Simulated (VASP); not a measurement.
# LiSi11HN16 (a cell with a defect) in VASP: notebook

LiSi11HN16 (a cell with a defect) is run at these levels: PBE; tasks: single point.

Everything below comes from runs of VASP 6.6.1. Logs are shortened: lines on timing, memory, paths and dates and some standing lists are left out, and cuts for length are marked.

## 1. The cell of the first run

The cell holds a defect, 29 atoms: a = 7.663 Å, b = 7.663 Å, c = 5.852 Å, α = 90.00°, β = 90.00°, γ = 120.00°.

## 2. Single point, PBE

Contents of INCAR:

```
SYSTEM = LiSi11HN16
PREC = Accurate
ENCUT = 650
EDIFF = 1E-6
ISMEAR = -1
SIGMA = 0.01
LREAL = .False.
LASPH = .True.
NELM = 120
ALGO = Normal
ISIF = 2
LWAVE = .False.
LCHARG = .True.
GGA = PE
LELF = .True.
LVHAR = .True.
NBANDS = 84
GGA_COMPAT = .False.
```

Contents of KPOINTS:

```
Automatic mesh
0
Gamma
  1 1 1
  0 0 0
```

Contents of POSCAR:

```
LiSi11HN16
1.0
    7.6633883346      0.0000000000      0.0000000000
   -3.8316941673      6.6366889768      0.0000000000
    0.0000000000      0.0000000000      5.8522779955
Si N Li H
11 16 1 1
Direct
    0.2329285843      0.8274583065      0.3723368811
    0.3998936960      0.2255297232      0.1198095031
    0.8261709969      0.5931393707      0.1229358621
    0.1793641052      0.4095318647      0.3584699164
    0.5990260669      0.7697629265      0.3680883615
    0.7709144654      0.1759454354      0.1196581161
    0.2334059699      0.8255000009      0.8742104524
    0.8372078206      0.6032299170      0.6225791629
    0.1811700038      0.4029196057      0.8699897318
    0.5996706709      0.7701165826      0.8700827544
    0.7817580935      0.1723996824      0.6178753690
    0.3391669395      0.6719480064      0.3617847517
    0.6644039659      0.3312039963      0.1225435287
    0.9712677648      0.6683991503      0.3694322339
    0.3028370189      0.9681148727      0.1232789381
    0.6773846166      0.7053043545      0.1196147403
    0.3365430964      0.3185646388      0.3460876306
    0.0278855589      0.3418718228      0.1133304944
    0.7088915436      0.0316591613      0.3681241035
    0.3382771068      0.6665041204      0.8740004214
    0.6980063501      0.3430554137      0.6400407935
    0.9722933991      0.6753627926      0.8774536849
    0.3015667716      0.9535369718      0.6241319154
    0.6761985534      0.7038937844      0.6195446439
    0.3325159058      0.3022688729      0.8814107218
    0.0448878434      0.3261968494      0.6139019868
    0.7066808828      0.0311700072      0.8692410415
    0.4165836353      0.2398503506      0.6034506639
    0.6473488841      0.3218447475      0.8077427243
```

Potentials or basis: VASP PAW PBE potentials, release 64 (Si, N, Li_sv, H).

Command:

```console
$ cat potpaw_PBE.64/Si/POTCAR potpaw_PBE.64/N/POTCAR potpaw_PBE.64/Li_sv/POTCAR potpaw_PBE.64/H/POTCAR > POTCAR
$ mpirun -np 1 vasp_gam > vasp.out
```

OUTCAR:

```text
SYSTEM = LiSi11HN16
   PREC = Accurate
   ENCUT = 650
   EDIFF = 1E-6
   ISMEAR = -1
   LREAL = .False.
   LASPH = .True.
   NELM = 120
   ISIF = 2
   GGA = PE

 ion  position               nearest neighbor table
   1  0.233  0.827  0.372-  23 1.70  15 1.73  12 1.75  14 1.75   7 2.92   7 2.94   8 3.01   4 3.02
                             2 3.04   5 3.05   3 3.08
   2  0.400  0.226  0.120-  17 1.69  25 1.69  15 1.73  13 1.77  28 2.83   9 3.01   4 3.03   7 3.03
                             1 3.04   6 3.05   3 3.07
   3  0.826  0.593  0.123-  14 1.73  22 1.73  16 1.74  13 1.75   8 2.93   8 2.93   6 3.01   5 3.05
                            10 3.07   2 3.07   7 3.08   1 3.08
   4  0.179  0.410  0.358-  17 1.67  26 1.75  18 1.75  12 1.76   9 2.86   9 2.99   5 3.01   1 3.02
                             2 3.03   6 3.06  11 3.06
   5  0.599  0.770  0.368-  16 1.74  12 1.74  19 1.75  24 1.75  10 2.91  10 2.94   4 3.01   3 3.05
                            11 3.05   1 3.05   6 3.07   8 3.08
   6  0.771  0.176  0.120-  18 1.73  19 1.74  13 1.75  27 1.75  11 2.92  11 2.94   3 3.01   2 3.05
                             4 3.06   5 3.07  10 3.07   9 3.09
   7  0.233  0.826  0.874-  23 1.69  15 1.74  22 1.74  20 1.76   1 2.92   1 2.94   8 3.02   2 3.03
                            10 3.04   9 3.06   3 3.08
   8  0.837  0.603  0.623-  14 1.73  21 1.73  22 1.74  24 1.75   3 2.93   3 2.93   1 3.01   7 3.02
                            10 3.06   5 3.08  11 3.11
   9  0.181  0.403  0.870-  25 1.68  26 1.75  18 1.75  20 1.76   4 2.86   4 2.99   2 3.01  10 3.03
                            11 3.04   7 3.06   6 3.09
  10  0.600  0.770  0.870-  16 1.74  27 1.74  24 1.75  20 1.75   5 2.91   5 2.94   9 3.03   7 3.04
                            11 3.05   8 3.06   3 3.07   6 3.07
  11  0.782  0.172  0.618-  21 1.73  19 1.73  27 1.74  26 1.75   6 2.92   6 2.94   9 3.04   5 3.05
                            10 3.05   4 3.06   8 3.11
  12  0.339  0.672  0.362-   5 1.74   1 1.75   4 1.76
  13  0.664  0.331  0.123-   6 1.75   3 1.75   2 1.77
  14  0.971  0.668  0.369-   8 1.73   3 1.73   1 1.75
  15  0.303  0.968  0.123-   2 1.73   1 1.73   7 1.74
  16  0.677  0.705  0.120-   5 1.74   3 1.74  10 1.74
  17  0.337  0.319  0.346-   4 1.67   2 1.69  28 1.84
  18  0.028  0.342  0.113-   6 1.73   4 1.75   9 1.75
  19  0.709  0.032  0.368-  11 1.73   6 1.74   5 1.75
  20  0.338  0.667  0.874-  10 1.75   9 1.76   7 1.76
  21  0.698  0.343  0.640-  29 1.04  11 1.73   8 1.73  28 1.90
  22  0.972  0.675  0.877-   3 1.73   7 1.74   8 1.74
  23  0.302  0.954  0.624-   7 1.69   1 1.70  28 1.92
  24  0.676  0.704  0.620-  10 1.75   5 1.75   8 1.75
  25  0.333  0.302  0.881-   9 1.68   2 1.69  28 1.90
  26  0.045  0.326  0.614-   4 1.75   9 1.75  11 1.75
  27  0.707  0.031  0.869-  10 1.74  11 1.74   6 1.75
  28  0.417  0.240  0.603-  17 1.84  25 1.90  21 1.90  23 1.92   2 2.83
  29  0.647  0.322  0.808-  21 1.04

  LATTYP: Found a hexagonal cell.
 ALAT       =     7.6633883346
 C/A-ratio  =     0.7636671587

  Lattice vectors:

 A1 = (   7.6633883346,   0.0000000000,   0.0000000000)
 A2 = (  -3.8316941673,   6.6366889768,   0.0000000000)
 A3 = (   0.0000000000,   0.0000000000,   5.8522779955)

Analysis of symmetry for initial positions (statically):
=====================================================================
 Subroutine PRICEL returns:
 Original cell was already a primitive cell.

 Routine SETGRP: Setting up the symmetry group for a
 hexagonal supercell.

 Subroutine GETGRP returns: Found  1 space group operations
 (whereof  1 operations were pure point group operations)
 out of a pool of 24 trial point group operations.

The static configuration has the point symmetry C_1 .

Analysis of symmetry for dynamics (positions and initial velocities):
=====================================================================
 Subroutine PRICEL returns:
 Original cell was already a primitive cell.

 Routine SETGRP: Setting up the symmetry group for a
 hexagonal supercell.

 Subroutine GETGRP returns: Found  1 space group operations
 (whereof  1 operations were pure point group operations)
 out of a pool of 24 trial point group operations.

The dynamic configuration has the point symmetry C_1 .

 Subroutine INISYM returns: Found  1 space group operations
 (whereof  1 operations are pure point group operations),
 and found     1 'primitive' translations

----------------------------------------------------------------------------------------

                                     Primitive cell

  volume of cell :     297.6441

  direct lattice vectors                    reciprocal lattice vectors
     7.663388335  0.000000000  0.000000000     0.130490581  0.075338772  0.000000000
    -3.831694167  6.636688977  0.000000000     0.000000000  0.150677545  0.000000000
     0.000000000  0.000000000  5.852277995     0.000000000  0.000000000  0.170873633

  length of vectors
     7.663388335  7.663388335  5.852277995     0.150677545  0.150677545  0.170873633

  position of ions in fractional coordinates (direct lattice)
     0.232928584  0.827458306  0.372336881
     0.399893696  0.225529723  0.119809503
     0.826170997  0.593139371  0.122935862
     0.179364105  0.409531865  0.358469916
     0.599026067  0.769762927  0.368088361
     0.770914465  0.175945435  0.119658116
[... 21 lines left out ...]
     0.416583635  0.239850351  0.603450664
     0.647348884  0.321844748  0.807742724

  ion indices of the primitive-cell ions
   primitive index   ion index
                 1           1
                 2           2
                 3           3
                 4           4
                 5           5
                 6           6
[... 21 lines left out ...]
                28          28
                29          29

----------------------------------------------------------------------------------------

 KPOINTS: Automatic mesh

Automatic generation of k-mesh.
 Grid dimensions read from file:
 generate k-points for:    1    1    1

 Generating k-lattice:

  Cartesian coordinates                     Fractional coordinates (reciprocal lattice)
     0.130490581  0.075338772  0.000000000     1.000000000 -0.000000000  0.000000000
     0.000000000  0.150677545  0.000000000     0.000000000  1.000000000  0.000000000
     0.000000000  0.000000000  0.170873633     0.000000000  0.000000000  1.000000000

  Length of vectors
     0.150677545  0.150677545  0.170873633

  Shift w.r.t. Gamma in fractional coordinates (k-lattice)
     0.000000000  0.000000000  0.000000000

 Subroutine IBZKPT returns following result:
 ===========================================

 Found      1 irreducible k-points:

 Following reciprocal coordinates:
            Coordinates               Weight
  0.000000  0.000000  0.000000      1.000000
   k-points           NKPTS =      1   k-points in BZ     NKDIM =      1   number of bands    NBANDS=     84
   number of dos      NEDOS =    301   number of ions     NIONS =     29
   total plane-waves  NPLWV = 204800
   dimension x,y,z NGX =    64 NGY =   64 NGZ =   50
   dimension x,y,z NGXF=   128 NGYF=  128 NGZF=  100
   ions per type =              11  16   1   1
   NGX,Y,Z   is equivalent  to a cutoff of  13.88, 13.88, 14.20 a.u.
   NGXF,Y,Z  is equivalent  to a cutoff of  27.77, 27.77, 28.41 a.u.
 SYSTEM =  LiSi11HN16
   PREC   = accura    normal or accurate (medium, high low for compatibility)
   ISTART =      0    job   : 0-new  1-cont  2-samecut
   ICHARG =      2    charge: 1-file 2-atom 10-const
   ISPIN  =      1    spin polarized calculation?
   LNONCOLLINEAR =      F non collinear calculations
   LSORBIT =      F    spin-orbit coupling
   LASPH  =      T    aspherical Exc in radial PAW
   ENCUT  =  650.0 eV  47.77 Ry    6.91 a.u.  15.93 15.93 12.17*2*pi/ulx,y,z
   NELM   =    120;   NELMIN=  2; NELMDL= -5     # of ELM steps
   EDIFF  = 0.1E-05   stopping-criterion for ELM
   LREAL  =      F    real-space projection
   EDIFFG = 0.1E-04   stopping-criterion for IOM
   NSW    =      0    number of steps for IOM
   IBRION =     -1    ionic relax: 0-MD 1-quasi-New 2-CG
   NFREE  =      0    steps in history (QN), initial steepest desc. (CG)
   ISIF   =      2    stress and relaxation
   ISYM   =      2    0-nonsym 1-usesym 2-fastsym
   POTIM  = 0.5000    time-step for ionic-motion
   TEBEG  =    0.0;   TEEND  =   0.0 temperature during run
   PSTRESS=    0.0 pullay stress
   NELECT =     128.0000    total number of electrons
   NUPDOWN=      -1.0000    fix difference up-down
   EMIN   =  10.00;   EMAX   =-10.00  energy-range for DOS
   EFERMI =   0.00;   METHOD = LEGACY
   ISMEAR =    -1;   SIGMA  =   0.01  broadening in eV -4-tet -1-fermi 0-gaus
   EFERMI_NEDOS =   21; number of points for ismear=-14 and -15
   IALGO  =     38    algorithm
   IMIX   =      4    mixing-type and parameters
     AMIX     =   0.40;   BMIX     =  1.00
     AMIX_MAG =   1.60;   BMIX_MAG =  1.00
  volume/ion in A,a.u.               =      10.26        69.26
  Fermi-wavevector in a.u.,A,eV,Ry     =   1.235698  2.335131 20.775416  1.526950
  Thomas-Fermi vector in A             =   2.370337
   LORBIT       =      0    0 simple, 1 ext, 2 COOP (PROOUT), +10 PAW based schemes
   GGA     = PE    functional components
   LHFCALC =     F    Hartree Fock is set to
   AEXX    =    0.0000 exact exchange contribution
   IVDW    =     0    specifies the selected vdW correction
   LEPSILON=     F    determine dielectric tensor
   LRPA    =     F    only Hartree local field effects (RPA)
 non-spin polarized calculation
  energy-cutoff  :      650.00
  volume of cell :      297.64
 maximum number of plane-waves:      5587
 NGX is ok and might be reduce to    64
   NGX = 31   NGY = 31   NGZ = 25

 number of electron     128.0000003 magnetization

 Free energy of the ion-electron system (eV)
  ---------------------------------------------------
  ext. energy  EPLUGINS =         0.00000000
  ---------------------------------------------------
  free energy    TOTEN  =      -219.51564257 eV

  energy without entropy =     -219.49796562  energy(sigma->0) =     -219.50680410

 E-fermi :   5.9381     XC(G=0): -10.5815

 val. band max:        5.9216188444   @ k =   0.0000   0.0000   0.0000
 cond. band min:       5.9545812045   @ k =   0.0000   0.0000   0.0000
 fundamental gap:      0.0329623601
 Fermi energy:         5.9381000245

 k-point     1 :       0.0000    0.0000    0.0000
  band No.  band energies     occupation
      1     -36.1143      2.00000
      2     -12.0393      2.00000
      3     -10.7079      2.00000
      4     -10.4246      2.00000
      5     -10.3291      2.00000
      6      -9.8209      2.00000
[... 68 lines left out ...]
     75      12.3310      0.00000
     76      12.9230      0.00000
 [bands above 76 left out]

------------------------ aborting loop because EDIFF is reached ----------------------------------------

  FORCE on cell =-STRESS in cart. coord.  units (eV):
  Direction    XX          YY          ZZ          XY          YZ          ZX
  --------------------------------------------------------------------------------------
  -------------------------------------------------------------------------------------
  Total        3.5096665     -2.5039446     28.4550217      0.3027516      0.4982429     -0.7953994
  in kB       18.8920544    -13.4783910    153.1694867      1.6296704      2.6819735     -4.2815261
  external PRESSURE =      52.8610500 kB  Pullay stress =       0.0000000 kB

 VOLUME and BASIS-vectors are now :
 -----------------------------------------------------------------------------
  energy-cutoff  :      650.00
  volume of cell :      297.64
      direct lattice vectors                 reciprocal lattice vectors
     7.663388335  0.000000000  0.000000000     0.130490581  0.075338772  0.000000000
    -3.831694167  6.636688977  0.000000000     0.000000000  0.150677545  0.000000000
     0.000000000  0.000000000  5.852277995     0.000000000  0.000000000  0.170873633

 POSITION                                       TOTAL-FORCE (eV/Angst)
 -----------------------------------------------------------------------------------
     -1.38554      5.49158      2.17902         0.206471      0.297605      0.923675
      2.20038      1.49677      0.70116        -0.041713      1.016830      0.125233
      4.05854      3.93648      0.71945         0.143764     -0.022200      0.025387
     -0.19466      2.71794      2.09787         0.199514      0.282111      0.474524
      1.64107      5.10868      2.15416        -0.102919     -0.532151      0.233299
      5.23365      1.16770      0.70027        -0.114307     -0.112246     -0.153219
[... 21 lines left out ...]
      2.27341      1.59181      3.53156        -0.579113     -0.104760      0.155005
      3.72768      2.13598      4.72713         0.003256      0.031554     -0.545384
 -----------------------------------------------------------------------------------
    total drift:                               -0.000844      0.000537      0.000178

  FREE ENERGIE OF THE ION-ELECTRON SYSTEM (eV)
  ---------------------------------------------------
  free  energy   TOTEN  =      -219.5156425739 eV

  energy  without entropy=     -219.4979656170  energy(sigma->0) =     -219.50680410
```

Run time: 97 s. Hardware: 1 thread of Intel Xeon (Emerald Rapids), shared host; peak memory 0.48 GiB.

Results:

```
Free energy   : -219.5156 eV
Pressure      : 5.3 GPa
Largest force : 1.044 eV/Å
```

Forces on the atoms (eV/Å):
```
Si   0.206  0.298  0.924
Si  -0.042  1.017  0.125
Si   0.144 -0.022  0.025
Si   0.200  0.282  0.475
Si  -0.103 -0.532  0.233
Si  -0.114 -0.112 -0.153
Si   0.036  0.368 -0.855
Si   0.162  0.117 -0.066
Si   0.128  0.116 -0.586
Si  -0.034 -0.355 -0.192
Si   0.402  0.212  0.072
N    0.101 -0.213  0.147
N   -0.032 -0.086 -0.279
N   -0.422 -0.198  0.104
N   -0.102 -0.468  0.059
N   -0.190  0.115  0.054
N    0.447 -0.273  0.134
N   -0.228 -0.102  0.228
N   -0.013  0.585 -0.010
N    0.111 -0.033 -0.163
N    0.195  0.066  0.498
N   -0.342 -0.014 -0.093
N    0.005 -1.041 -0.069
N   -0.162  0.269 -0.041
N    0.128 -0.143 -0.375
N    0.033 -0.118  0.069
N    0.064  0.338  0.123
Li  -0.579 -0.105  0.155
H    0.003  0.032 -0.545
```

Stress tensor (GPa, compression positive):
```
 1.89  0.16 -0.43
 0.16 -1.35  0.27
-0.43  0.27 15.32
```

Levels at points of the mesh, in eV from the Fermi level:
| k point | band 60 | band 61 | band 62 | band 63 | band 64 | band 65 | band 66 | band 67 | band 68 | band 69 |
| --- | --- | --- | --- | --- | --- | --- | --- | --- | --- | --- |
| (0.00, 0.00, 0.00) | -0.61 | -0.51 | -0.39 | -0.25 | -0.02 | 0.02 | 4.34 | 4.67 | 4.74 | 4.78 |

Caveat: the k points lie up to 1.07 Å⁻¹ apart, too coarse for converged energies, forces and pressures.

(Continued in part 2 of 3.)
